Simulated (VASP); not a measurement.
## Cr3Ni: single point with PBE

Crystal: Cr3Ni.

```
CELL_PARAMETERS angstrom
0.00000 2.87993 2.87993
2.87993 0.00000 2.87993
2.87993 2.87993 0.00000
ATOMIC_POSITIONS crystal
Ni 0.99228 0.99795 0.00543
Cr 0.49505 0.50097 0.50664
Cr 0.26148 0.24568 0.25083
Cr 0.76112 0.75041 0.73886
```

The cell comes from a database or a generator and needn't be the stable form of this composition.

The cell isn't the ideal one: atoms moved at random, drawn with an rms of 0.05 Å.

```json
{
 "Program": "VASP 6.6.1",
 "Task": "single point",
 "Functional": "PBE",
 "Potentials or basis": "VASP PAW PBE potentials, release 64 (Ni, Cr_pv)",
 "Cutoff": "520 eV",
 "k mesh": "8 × 8 × 8",
 "Occupations": "fermi-dirac, width 0.05 eV",
 "Spin": "collinear spin, ferromagnetic start",
 "Starting moments": "[1.0, 3.0, 3.0, 3.0] μB"
}
```

The pressure is -8.2 GPa. The largest force is 0.244 eV/Å, the band gap on the k mesh is none (metal or under the smearing width) and the net moment is 0.00 μB per cell. The valence electrons inside the program's atomic spheres are Ni 9.42; Cr 10.97, 10.88.

Forces in eV/Å, atoms in the order of the input:
```
Ni   0.018  0.016  0.050
Cr  -0.214  0.032  0.112
Cr   0.039 -0.156 -0.043
Cr   0.158  0.109 -0.118
```

Stress tensor (GPa, compression positive):
```
-8.21  0.18 -0.68
 0.18 -8.18 -0.26
-0.68 -0.26 -8.21
```

Levels at points of the mesh, in eV from the Fermi level:
Spin up:
```csv
k point,band 19,band 20,band 21,band 22,band 23,band 24,band 25,band 26,band 27,band 28
"(0.00, 0.00, 0.00)",-1.14,-1.12,-1.10,-0.50,-0.49,1.36,1.37,1.51,1.51,1.72
"(0.50, 0.00, 0.00)",-1.85,-1.83,-1.82,-0.06,-0.04,0.44,0.55,0.98,1.19,1.25
"(0.00, 0.50, 0.00)",-1.88,-1.85,-1.84,-0.05,-0.03,0.46,0.56,0.95,1.20,1.25
"(0.00, 0.00, 0.50)",-1.79,-1.78,-1.75,-0.04,-0.03,0.50,0.53,0.96,1.19,1.21
"(0.50, 0.50, 0.50)",-1.88,-1.87,-1.86,-0.05,-0.04,0.46,0.55,0.95,1.21,1.26
"(0.50, 0.50, 0.00)",-1.08,-0.80,-0.37,-0.35,-0.26,0.52,0.68,0.77,0.85,1.13
"(0.00, 0.50, 0.50)",-1.06,-0.81,-0.36,-0.34,-0.26,0.51,0.69,0.78,0.83,1.13
"(0.50, 0.00, 0.50)",-1.04,-0.82,-0.35,-0.35,-0.26,0.52,0.70,0.78,0.82,1.15
```
Spin down:
| k point | band 20 | band 21 | band 22 | band 23 | band 24 | band 25 | band 26 | band 27 |
| --- | --- | --- | --- | --- | --- | --- | --- | --- |
| (0.00, 0.00, 0.00) | -1.12 | -1.10 | -0.50 | -0.49 | 1.36 | 1.37 | 1.51 | 1.51 |
| (0.50, 0.00, 0.00) | -1.83 | -1.82 | -0.06 | -0.04 | 0.44 | 0.55 | 0.98 | 1.19 |
| (0.00, 0.50, 0.00) | -1.85 | -1.84 | -0.05 | -0.03 | 0.46 | 0.56 | 0.95 | 1.20 |
| (0.00, 0.00, 0.50) | -1.78 | -1.75 | -0.03 | -0.03 | 0.50 | 0.53 | 0.96 | 1.19 |
| (0.50, 0.50, 0.50) | -1.87 | -1.86 | -0.05 | -0.03 | 0.46 | 0.55 | 0.95 | 1.21 |
| (0.50, 0.50, 0.00) | -0.80 | -0.37 | -0.35 | -0.26 | 0.52 | 0.68 | 0.77 | 0.85 |
| (0.00, 0.50, 0.50) | -0.81 | -0.36 | -0.34 | -0.26 | 0.51 | 0.69 | 0.78 | 0.83 |
| (0.50, 0.00, 0.50) | -0.82 | -0.35 | -0.35 | -0.26 | 0.52 | 0.70 | 0.78 | 0.82 |

Wall time 29 min on 1 thread of Intel(R) Xeon(R) Platinum 8488C (Sapphire Rapids), on a shared host, peak memory 0.66 GiB.

Caveat: the starting moments collapsed, and a magnetic state may lie lower.
